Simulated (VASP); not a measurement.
A run of VASP 6.6.1:

The input INCAR:

```
ALGO = Normal
EDIFF = 1E-8
ENCUT = 520
GGA = PE
ISIF = 2
ISMEAR = -1
LASPH = True
LCHARG = False
LEFG = True
LREAL = Auto
LWAVE = False
NBANDS = 93
NELM = 80
PREC = Accurate
SIGMA = 0.02
```

File KPOINTS:

```
k-points
0
Gamma
  5 5 2
```

POSCAR

```
Li8ZrO6
1.0
    5.7496597302      0.0000000000      0.0000000000
   -2.8748298651      4.9793513895      0.0000000000
    0.0000000000      0.0000000000     10.9058910000
Li Zr O
16 2 12
Direct
    0.6760230000      0.6760230000      0.2682950000
    0.5906800000      0.5906800000      0.6272680000
    0.4093200000      0.4093200000      0.1272680000
    0.3239770000      0.3239770000      0.7682950000
    0.6666666667      0.3333333333      0.9069970000
    0.6666666667      0.3333333333      0.4069970000
    0.3239770000      0.0000000000      0.2682950000
    0.4093200000      0.0000000000      0.6272680000
    0.5906800000      0.0000000000      0.1272680000
    0.0000000000      0.6760230000      0.7682950000
    0.6760230000      0.0000000000      0.7682950000
    0.0000000000      0.5906800000      0.1272680000
    0.3333333333      0.6666666667      0.4069970000
    0.3333333333      0.6666666667      0.9069970000
    0.0000000000      0.4093200000      0.6272680000
    0.0000000000      0.3239770000      0.2682950000
    0.0000000000      0.0000000000      0.4945980000
    0.0000000000      0.0000000000      0.9945980000
    0.6659400000      0.6659400000      0.4485230000
    0.3340600000      0.3340600000      0.9485230000
    0.6666666667      0.3333333333      0.7127660000
    0.0000000000      0.0000000000      0.6792540000
    0.0000000000      0.0000000000      0.1792540000
    0.6666666667      0.3333333333      0.2127660000
    0.3340600000      0.0000000000      0.4485230000
    0.0000000000      0.6659400000      0.9485230000
    0.6659400000      0.0000000000      0.9485230000
    0.3333333333      0.6666666667      0.2127660000
    0.3333333333      0.6666666667      0.7127660000
    0.0000000000      0.3340600000      0.4485230000
```

Potentials or basis: VASP PAW PBE potentials, release 64 (Li_sv, Zr_sv, O).

The run is started by

```sh
$ cat potpaw_PBE.64/Li_sv/POTCAR potpaw_PBE.64/Zr_sv/POTCAR potpaw_PBE.64/O/POTCAR > POTCAR
$ mpirun -np 1 vasp_std > vasp.out
```

Hardware: 1 thread of Intel(R) Xeon(R) Platinum 8175M CPU @ 2.50GHz (Skylake/Cascade Lake), with other jobs on the host.

**Question.** How long does it take, and how much memory?

**Answer.** Wall time 22 min on 1 thread of Intel(R) Xeon(R) Platinum 8175M CPU @ 2.50GHz (Skylake/Cascade Lake) (shared host), peak memory 0.55 GiB. Counts: scf iterations 21, k points 10.
